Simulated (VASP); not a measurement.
# Settings for ZnSe: band structure

ZnSe, F-43m (no. 216), 2 atoms in the cell. AM05; PAW potentials Se, Zn (PBE set). VASP 6.6.1.

Wanted: band energies at the path's corners within 0.1 eV; smallest gap over path and mesh within 0.05 eV.

What the run is for: bands; Accuracy asked: screening; Route: fixed density (ICHARG 11).

Band energies at the path's corners: counted from the valence top.

POSCAR:
```
ZnSe
1.0
    0.0000000000      2.8338000000      2.8338000000
    2.8338000000      0.0000000000      2.8338000000
    2.8338000000      2.8338000000      0.0000000000
Se Zn
1 1
Direct
    0.7500000000      0.7500000000      0.7500000000
    0.0000000000      0.0000000000      0.0000000000
```

The series start from Plane-wave cutoff (eV): 320; k-point mesh: 6 × 6 × 6; k points a path segment: 12; Electronic threshold (eV): 1e-6; Precision mode (PREC): Accurate; Bands in all (NBANDS): 21; Aspherical gradient terms in the spheres (LASPH): yes. Each series keeps the choices made before it, and each single choice may use up half of a tolerance. Times cover all steps of a run.

## Plane-wave cutoff (eV)

| Plane-wave cutoff (eV) | Band energies at the path's corners, largest deviation (eV) | Smallest gap over path and mesh (eV) | Time (s) |
|---|---|---|---|
| 220 | 0.04 | 1.287 | 23 |
| 280 | 0.00 | 1.269 | 26 |
| 320 | 0.01 | 1.268 | 25 |
| 360 | 0.00 | 1.270 | 52 |
| 440 | 0.00 | 1.272 | 62 |
| 550 (reference) | 0.00 | 1.272 | 68 |

Chosen: 220, the loosest value from which every tighter one stays within half of the tolerance.

## k-point mesh

| k-point mesh | Band energies at the path's corners, largest deviation (eV) | Smallest gap over path and mesh (eV) | Time (s) |
|---|---|---|---|
| 2 × 2 × 2 | 0.25 | 1.158 | 22 |
| 3 × 3 × 3 | 0.08 | 1.249 | 18 |
| 4 × 4 × 4 | 0.02 | 1.276 | 17 |
| 5 × 5 × 5 | 0.01 | 1.285 | 24 |
| 6 × 6 × 6 | 0.00 | 1.287 | 23 |
| 7 × 7 × 7 | 0.00 | 1.289 | 24 |
| 9 × 9 × 9 (reference) | 0.00 | 1.289 | 26 |

Chosen: 4 × 4 × 4.

## Electronic threshold (eV)

| Electronic threshold (eV) | Band energies at the path's corners, largest deviation (eV) | Smallest gap over path and mesh (eV) | Time (s) |
|---|---|---|---|
| 0.001 | 0.02 | 1.253 | 10 |
| 0.0001 | 0.00 | 1.277 | 13 |
| 1e-5 | 0.00 | 1.276 | 16 |
| 1e-6 | 0.00 | 1.276 | 12 |
| 1e-7 (reference) | 0.00 | 1.276 | 17 |

Chosen: 0.001.

## Precision mode (PREC)

| Precision mode (PREC) | Band energies at the path's corners, largest deviation (eV) | Smallest gap over path and mesh (eV) | Time (s) |
|---|---|---|---|
| SingleN | 0.02 | 1.266 | 7.7 |
| Normal | 0.00 | 1.253 | 8.3 |
| Accurate (reference) | 0.00 | 1.253 | 10 |

Chosen: SingleN.

## Bands in all (NBANDS)

| Bands in all (NBANDS) | Band energies at the path's corners, largest deviation (eV) | Smallest gap over path and mesh (eV) | Time (s) |
|---|---|---|---|
| 11 | 0.01 | 1.280 | 6.8 |
| 21 | 0.00 | 1.266 | 7.7 |
| 31 (reference) | 0.00 | 1.266 | 9.1 |

Chosen: 11.

## Aspherical gradient terms in the spheres (LASPH)

| Aspherical gradient terms in the spheres (LASPH) | Band energies at the path's corners, largest deviation (eV) | Smallest gap over path and mesh (eV) | Time (s) |
|---|---|---|---|
| no | 0.00 | 1.279 | 3.5 |
| yes (reference) | 0.00 | 1.280 | 6.8 |

Chosen: no.

Also changed on the way: k points a path segment: 5.

## All choices together

| Input | Band energies at the path's corners, largest deviation (eV) | Smallest gap over path and mesh (eV) | Time (s) |
|---|---|---|---|
| the program's defaults (naive) | 0.03 | 1.257 | 11 |
| chosen settings | 0.03 | 1.279 | 3.5 |
| reference settings throughout | 0.00 | 1.274 | 235 |

The tolerance is met.

## The input

INCAR.step1:
```
GGA = AM
ISMEAR = 0
SIGMA = 0.03
LWAVE = F
LCHARG = T
NBANDS = 11
PREC = SingleN
LASPH = F
LREAL = F
ALGO = Normal
EDIFF = 0.001
NELM = 120
GGA_COMPAT = F
ENCUT = 220
EFERMI = MIDGAP
```

INCAR.step2, as INCAR.step1 but for:
```
- LCHARG = T
+ LCHARG = F
+ ICHARG = 11
```

KPOINTS.step1:
```
Automatic mesh
0
Gamma
  4 4 4
  0 0 0
```

KPOINTS.step2:
```
path GXWKGLUWLK,UX
5
line-mode
reciprocal
 0.0000000000  0.0000000000  0.0000000000  G
 0.5000000000  0.0000000000  0.5000000000  X

 0.5000000000  0.0000000000  0.5000000000  X
 0.5000000000  0.2500000000  0.7500000000  W

 0.5000000000  0.2500000000  0.7500000000  W
 0.3750000000  0.3750000000  0.7500000000  K

 0.3750000000  0.3750000000  0.7500000000  K
 0.0000000000  0.0000000000  0.0000000000  G

 0.0000000000  0.0000000000  0.0000000000  G
 0.5000000000  0.5000000000  0.5000000000  L

 0.5000000000  0.5000000000  0.5000000000  L
 0.6250000000  0.2500000000  0.6250000000  U

 0.6250000000  0.2500000000  0.6250000000  U
 0.5000000000  0.2500000000  0.7500000000  W

 0.5000000000  0.2500000000  0.7500000000  W
 0.5000000000  0.5000000000  0.5000000000  L

 0.5000000000  0.5000000000  0.5000000000  L
 0.3750000000  0.3750000000  0.7500000000  K

 0.6250000000  0.2500000000  0.6250000000  U
 0.5000000000  0.0000000000  0.5000000000  X
```

Commands (each step's output is kept before the next begins):
```
cat potpaw_PBE.64/Se/POTCAR potpaw_PBE.64/Zn/POTCAR > POTCAR
cp INCAR.step1 INCAR
cp KPOINTS.step1 KPOINTS
mpirun -np 1 vasp_std > vasp.out
cp INCAR.step2 INCAR
cp KPOINTS.step2 KPOINTS
mpirun -np 1 vasp_std > vasp.out
```

The naive input happens to agree within the tolerance here, in 11 s.

Limits: AM05 gaps are mostly well below measured ones.

The chosen input took VASP 6.6.1 3.5 s on 1 core (Intel Xeon Platinum 8488C (Sapphire Rapids)), a shared host.

## An input that fails: fixed density asked without a density file (and a path of k points in place of the mesh)

VASP's message: ERROR: charge density could not be read from file CHGCAR for ICHARG>10.

Changes against the starting input:
```
- LCHARG = True
- NELM = 120
+ LCHARG = False
+ NELM = 66
+ ICHARG = 11
```
